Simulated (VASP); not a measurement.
# LaGe3Ir (I4mm) in VASP: single point with PBEsol

Aim: the single point of LaGe3Ir with PBEsol.

Everything below comes from runs of VASP 6.6.1. Logs are shortened: lines on timing, memory, paths and dates and some standing lists are left out, and cuts for length are marked.

## (1) The cell of the first run

The structure is tetragonal, space group I4mm (No. 107). The conventional cell has a = 4.447 Å, b = 4.447 Å, c = 10.104 Å, α = 90.00°, β = 90.00°, γ = 90.00°. Within 4.5 Å of La (site symmetry 4mm) lie 13 Ge at 3.24 to 4.26 Å and 5 Ir at 3.43 to 3.54 Å and 4 La at 4.45 Å. Ge (site symmetry 2mm) has 2 Ir at 2.46 Å and 6 Ge at 2.74 to 3.14 Å and 2 La at 3.26 Å within 3.3 Å. Within 3.3 Å of Ge (site symmetry 4mm) lie 1 Ir at 2.41 Å and 4 Ge at 2.74 Å and 4 La at 3.24 Å. Within 3.2 Å of Ir (site symmetry 4mm) lie 5 Ge at 2.41 to 2.46 Å.

## (2) Single point, PBEsol

INCAR reads:

```
PREC = Accurate
ENCUT = 520
EDIFF = 1E-6
ISMEAR = 0
SIGMA = 0.1
LREAL = F
LASPH = T
NELM = 80
ALGO = Normal
ISIF = 2
LWAVE = F
LCHARG = T
GGA = PS
LELF = T
LVHAR = T
NBANDS = 39
```

KPOINTS reads:

```
regular mesh
0
Gamma
  6 6 6
```

POSCAR reads:

```
LaGe3Ir
1.0
   -2.2236166581      2.2236166581      5.0517630417
    2.2236166581     -2.2236166581      5.0517630417
    2.2236166581      2.2236166581     -5.0517630417
La Ge Ir
1 3 1
Direct
    0.5785260100      0.5785260100      0.0000000000
    0.3426279300      0.8426279300      0.5000000000
    0.8426279300      0.3426279300      0.5000000000
    0.0004854700      0.0004854700      0.0000000000
    0.2387701500      0.2387701500      0.0000000000
```

Potentials or basis: VASP PAW PBE potentials, release 64 (La, Ge_d, Ir).

Command:

```sh
$ cat potpaw_PBE.64/La/POTCAR potpaw_PBE.64/Ge_d/POTCAR potpaw_PBE.64/Ir/POTCAR > POTCAR
$ mpirun -np 1 vasp_std > vasp.out
```

OUTCAR:

```text
PREC = Accurate
   ENCUT = 520
   EDIFF = 1E-6
   ISMEAR = 0
   LREAL = F
   LASPH = T
   NELM = 80
   ISIF = 2
   GGA = PS

 ion  position               nearest neighbor table
   1  0.579  0.579  0.000-   4 3.24   4 3.24   4 3.24   4 3.24   3 3.26   2 3.26   3 3.26   2 3.26
                             5 3.43   5 3.54   5 3.54   5 3.54   5 3.54
   2  0.343  0.843  0.500-   5 2.46   5 2.46   4 2.74   4 2.74   1 3.26   1 3.26
   3  0.843  0.343  0.500-   5 2.46   5 2.46   4 2.74   4 2.74   1 3.26   1 3.26
   4  0.000  0.000  0.000-   5 2.41   3 2.74   2 2.74   3 2.74   2 2.74   1 3.24   1 3.24   1 3.24
                             1 3.24
   5  0.239  0.239  0.000-   4 2.41   2 2.46   3 2.46   2 2.46   3 2.46   1 3.43   1 3.54   1 3.54
                             1 3.54   1 3.54

  LATTYP: Found a body centered tetragonal cell.
 ALAT       =     4.4472333162
 C/A-ratio  =     2.2718677805

  Lattice vectors:

 A1 = (  -2.2236166581,   2.2236166581,   5.0517630417)
 A2 = (   2.2236166581,  -2.2236166581,   5.0517630417)
 A3 = (   2.2236166581,   2.2236166581,  -5.0517630417)

Analysis of symmetry for initial positions (statically):
=====================================================================
 Subroutine PRICEL returns:
 Original cell was already a primitive cell.

 Routine SETGRP: Setting up the symmetry group for a
 body centered tetragonal supercell.

 Subroutine GETGRP returns: Found  8 space group operations
 (whereof  8 operations were pure point group operations)
 out of a pool of 16 trial point group operations.

The static configuration has the point symmetry C_4v.

Analysis of symmetry for dynamics (positions and initial velocities):
=====================================================================
 Subroutine PRICEL returns:
 Original cell was already a primitive cell.

 Routine SETGRP: Setting up the symmetry group for a
 body centered tetragonal supercell.

 Subroutine GETGRP returns: Found  8 space group operations
 (whereof  8 operations were pure point group operations)
 out of a pool of 16 trial point group operations.

The dynamic configuration has the point symmetry C_4v.

 Subroutine INISYM returns: Found  8 space group operations
 (whereof  8 operations are pure point group operations),
 and found     1 'primitive' translations

----------------------------------------------------------------------------------------

                                     Primitive cell

  volume of cell :      99.9132

  direct lattice vectors                    reciprocal lattice vectors
    -2.223616658  2.223616658  5.051763042     0.000000000  0.224858902  0.098975347
     2.223616658 -2.223616658  5.051763042     0.224858902  0.000000000  0.098975347
     2.223616658  2.223616658 -5.051763042     0.224858902  0.224858902  0.000000000

  length of vectors
     5.950567361  5.950567361  5.950567361     0.245677930  0.245677930  0.317998509

  position of ions in fractional coordinates (direct lattice)
     0.578526010  0.578526010  0.000000000
     0.342627930  0.842627930  0.500000000
     0.842627930  0.342627930  0.500000000
     0.000485470  0.000485470  0.000000000
     0.238770150  0.238770150  0.000000000

  ion indices of the primitive-cell ions
   primitive index   ion index
                 1           1
                 2           2
                 3           3
                 4           4
                 5           5

----------------------------------------------------------------------------------------

 KPOINTS: regular mesh

Automatic generation of k-mesh.
 Grid dimensions read from file:
 generate k-points for:    6    6    6

 Generating k-lattice:

  Cartesian coordinates                     Fractional coordinates (reciprocal lattice)
     0.000000000  0.037476484  0.016495891     0.166666667  0.000000000 -0.000000000
     0.037476484  0.000000000  0.016495891     0.000000000  0.166666667 -0.000000000
     0.037476484  0.037476484  0.000000000     0.000000000  0.000000000  0.166666667

  Length of vectors
     0.040946322  0.040946322  0.052999751

  Shift w.r.t. Gamma in fractional coordinates (k-lattice)
     0.000000000  0.000000000  0.000000000

 Subroutine IBZKPT returns following result:
 ===========================================

 Found     30 irreducible k-points:

 Following reciprocal coordinates:
            Coordinates               Weight
  0.000000  0.000000  0.000000      1.000000
  0.166667 -0.000000  0.000000      8.000000
  0.333333  0.000000 -0.000000      8.000000
  0.500000  0.000000 -0.000000      4.000000
  0.166667  0.166667  0.000000      8.000000
  0.333333  0.166667 -0.000000     16.000000
[... 16 lines left out ...]
 -0.333333 -0.333333  0.166667      8.000000
 -0.166667 -0.333333  0.166667      8.000000
 [... further k-points ...]
   k-points           NKPTS =     30   k-points in BZ     NKDIM =     30   number of bands    NBANDS=     39
   number of dos      NEDOS =    301   number of ions     NIONS =      5
   total plane-waves  NPLWV = 110592
   dimension x,y,z NGX =    48 NGY =   48 NGZ =   48
   dimension x,y,z NGXF=    96 NGYF=   96 NGZF=   96
   ions per type =               1   3   1
   NGX,Y,Z   is equivalent  to a cutoff of  13.41, 13.41, 13.41 a.u.
   NGXF,Y,Z  is equivalent  to a cutoff of  26.82, 26.82, 26.82 a.u.
 SYSTEM =  unknown system
   PREC   = accura    normal or accurate (medium, high low for compatibility)
   ISTART =      0    job   : 0-new  1-cont  2-samecut
   ICHARG =      2    charge: 1-file 2-atom 10-const
   ISPIN  =      1    spin polarized calculation?
   LNONCOLLINEAR =      F non collinear calculations
   LSORBIT =      F    spin-orbit coupling
   LASPH  =      T    aspherical Exc in radial PAW
   ENCUT  =  520.0 eV  38.22 Ry    6.18 a.u.  11.06 11.06 11.06*2*pi/ulx,y,z
   NELM   =     80;   NELMIN=  2; NELMDL= -5     # of ELM steps
   EDIFF  = 0.1E-05   stopping-criterion for ELM
   LREAL  =      F    real-space projection
   EDIFFG = 0.1E-04   stopping-criterion for IOM
   NSW    =      0    number of steps for IOM
   IBRION =     -1    ionic relax: 0-MD 1-quasi-New 2-CG
   NFREE  =      0    steps in history (QN), initial steepest desc. (CG)
   ISIF   =      2    stress and relaxation
   ISYM   =      2    0-nonsym 1-usesym 2-fastsym
   POTIM  = 0.5000    time-step for ionic-motion
   TEBEG  =    0.0;   TEEND  =   0.0 temperature during run
   PSTRESS=    0.0 pullay stress
   NELECT =      62.0000    total number of electrons
   NUPDOWN=      -1.0000    fix difference up-down
   EMIN   =  10.00;   EMAX   =-10.00  energy-range for DOS
   EFERMI =   0.00;   METHOD = LEGACY
   ISMEAR =     0;   SIGMA  =   0.10  broadening in eV -4-tet -1-fermi 0-gaus
   EFERMI_NEDOS =   21; number of points for ismear=-14 and -15
   IALGO  =     38    algorithm
   IMIX   =      4    mixing-type and parameters
     AMIX     =   0.40;   BMIX     =  1.00
     AMIX_MAG =   1.60;   BMIX_MAG =  1.00
  volume/ion in A,a.u.               =      19.98       134.85
  Fermi-wavevector in a.u.,A,eV,Ry     =   1.396361  2.638740 26.528977  1.949825
  Thomas-Fermi vector in A             =   2.519723
   LORBIT       =      0    0 simple, 1 ext, 2 COOP (PROOUT), +10 PAW based schemes
   GGA     = PS    functional components
   LHFCALC =     F    Hartree Fock is set to
   AEXX    =    0.0000 exact exchange contribution
   IVDW    =     0    specifies the selected vdW correction
   LEPSILON=     F    determine dielectric tensor
   LRPA    =     F    only Hartree local field effects (RPA)
 non-spin polarized calculation
 Gauss-broadening in eV      SIGMA  =   0.10
  energy-cutoff  :      520.00
  volume of cell :       99.91
 maximum number of plane-waves:      2754
 NGX is ok and might be reduce to    48
   NGX = 23   NGY = 23   NGZ = 23

 number of electron      62.0000006 magnetization

 Free energy of the ion-electron system (eV)
  ---------------------------------------------------
  ext. energy  EPLUGINS =         0.00000000
  ---------------------------------------------------
  free energy    TOTEN  =       -33.80417164 eV

  energy without entropy =      -33.79717702  energy(sigma->0) =      -33.80067433

 E-fermi :   8.1936     XC(G=0): -11.5320

 val. band max:        8.1499386219   @ k =  -0.1667  -0.3333   0.1667
 cond. band min:       8.2191154070   @ k =   0.5000   0.5000   0.3333
 fundamental gap:      0.0691767851
 Fermi energy:         8.1935899856

 k-point     1 :       0.0000    0.0000    0.0000
  band No.  band energies     occupation
      1     -24.5678      2.00000
      2     -16.4635      2.00000
      3     -16.4436      2.00000
      4     -16.4243      2.00000
      5     -16.4243      2.00000
      6     -16.4233      2.00000
[... 31 lines left out ...]
     38      10.3460      0.00000
     39      10.3704      0.00000

 k-point     2 :       0.1667   -0.0000    0.0000
  band No.  band energies     occupation
      1     -24.5652      2.00000
      2     -16.4613      2.00000
      3     -16.4369      2.00000
      4     -16.4265      2.00000
      5     -16.4240      2.00000
      6     -16.4227      2.00000
[... 31 lines left out ...]
     38      10.3599      0.00000
     39      10.3975      0.00000

 k-point     3 :       0.3333    0.0000   -0.0000
  band No.  band energies     occupation
      1     -24.5598      2.00000
      2     -16.4545      2.00000
      3     -16.4334      2.00000
      4     -16.4248      2.00000
      5     -16.4210      2.00000
      6     -16.4170      2.00000
[... 31 lines left out ...]
     38      10.3264      0.00000
     39      10.4349      0.00000

 k-point     4 :       0.5000    0.0000   -0.0000
  band No.  band energies     occupation
      1     -24.5572      2.00000
      2     -16.4468      2.00000
      3     -16.4412      2.00000
      4     -16.4241      2.00000
      5     -16.4202      2.00000
      6     -16.3925      2.00000
[... 31 lines left out ...]
     38      10.3025      0.00000
     39      10.4250      0.00000
[... 754 lines left out ...]
     38      10.2784      0.00000
     39      10.4478      0.00000

 k-point    23 :      -0.3333   -0.3333    0.1667
  band No.  band energies     occupation
      1     -24.5620      2.00000
      2     -16.4602      2.00000
      3     -16.4307      2.00000
      4     -16.4295      2.00000
      5     -16.4226      2.00000
      6     -16.4224      2.00000
[... 31 lines left out ...]
     38      10.2718      0.00000
     39      10.2900      0.00000

 k-point    24 :      -0.1667   -0.3333    0.1667
  band No.  band energies     occupation
      1     -24.5647      2.00000
      2     -16.4616      2.00000
      3     -16.4368      2.00000
      4     -16.4265      2.00000
      5     -16.4240      2.00000
      6     -16.4227      2.00000
[... 31 lines left out ...]
     38      10.2866      0.00000
     39      10.3941      0.00000

 [... further k-points ...]

------------------------ aborting loop because EDIFF is reached ----------------------------------------

  FORCE on cell =-STRESS in cart. coord.  units (eV):
  Direction    XX          YY          ZZ          XY          YZ          ZX
  --------------------------------------------------------------------------------------
  -------------------------------------------------------------------------------------
  Total       -1.5465533     -1.5465533     -1.3281252      0.0000000      0.0000000      0.0000000
  in kB      -24.8000565    -24.8000565    -21.2974102      0.0000000      0.0000000      0.0000000
  external PRESSURE =     -23.6325078 kB  Pullay stress =       0.0000000 kB

 VOLUME and BASIS-vectors are now :
 -----------------------------------------------------------------------------
  energy-cutoff  :      520.00
  volume of cell :       99.91
      direct lattice vectors                 reciprocal lattice vectors
    -2.223616658  2.223616658  5.051763042     0.000000000  0.224858902  0.098975347
     2.223616658 -2.223616658  5.051763042     0.224858902  0.000000000  0.098975347
     2.223616658  2.223616658 -5.051763042     0.224858902  0.224858902  0.000000000

 POSITION                                       TOTAL-FORCE (eV/Angst)
 -----------------------------------------------------------------------------------
      0.00000      0.00000      5.84515         0.000000      0.000000     -0.004218
      2.22362      0.00000      3.46175         0.000000      0.000000     -0.062438
      0.00000      2.22362      3.46175         0.000000      0.000000     -0.062438
      0.00000      0.00000      0.00490        -0.000000     -0.000000      0.125252
      0.00000      0.00000      2.41242         0.000000      0.000000      0.003843
 -----------------------------------------------------------------------------------
    total drift:                               -0.000000     -0.000000     -0.000211

  FREE ENERGIE OF THE ION-ELECTRON SYSTEM (eV)
  ---------------------------------------------------
  free  energy   TOTEN  =       -33.8041716423 eV

  energy  without entropy=      -33.7971770190  energy(sigma->0) =      -33.80067433
```

Wall time 6.5 min (1 thread of Intel Xeon 8259CL, shared host); peak memory 0.42 GiB.

Results:

```yaml
Free_energy: -33.8042 eV
Pressure: -2.4 GPa
Largest_force: 0.125 eV/Å
Band_gap_on_the_k_mesh: zero (bands 31 and 32 overlap by 1.50 eV)
```

Forces on the atoms (eV/Å):
```
La   0.000  0.000 -0.004
Ge   0.000  0.000 -0.062
Ge   0.000  0.000 -0.062
Ge   0.000  0.000  0.125
Ir   0.000  0.000  0.004
```

Levels at points of the mesh, in eV from the Fermi level:
| k point | band 29 | band 30 | band 31 | band 32 | band 33 | band 34 |
| --- | --- | --- | --- | --- | --- | --- |
| (0.00, 0.00, 0.00) | -1.49 | -1.49 | -0.06 | -0.06 | 1.21 | 1.29 |
| (0.50, 0.00, 0.00) | -2.04 | -1.30 | -0.57 | 0.21 | 1.28 | 1.87 |
| (0.50, 0.50, 0.00) | -2.77 | -1.83 | -1.68 | 1.71 | 1.75 | 1.92 |
| (0.50, 0.50, 0.50) | -2.21 | -0.31 | 0.82 | 0.82 | 0.95 | 1.38 |

Caveat: the PAW data sets were made with another functional, which shifts forces and pressure a little; spin-orbit coupling is left out, which moves the levels of the heavy elements.
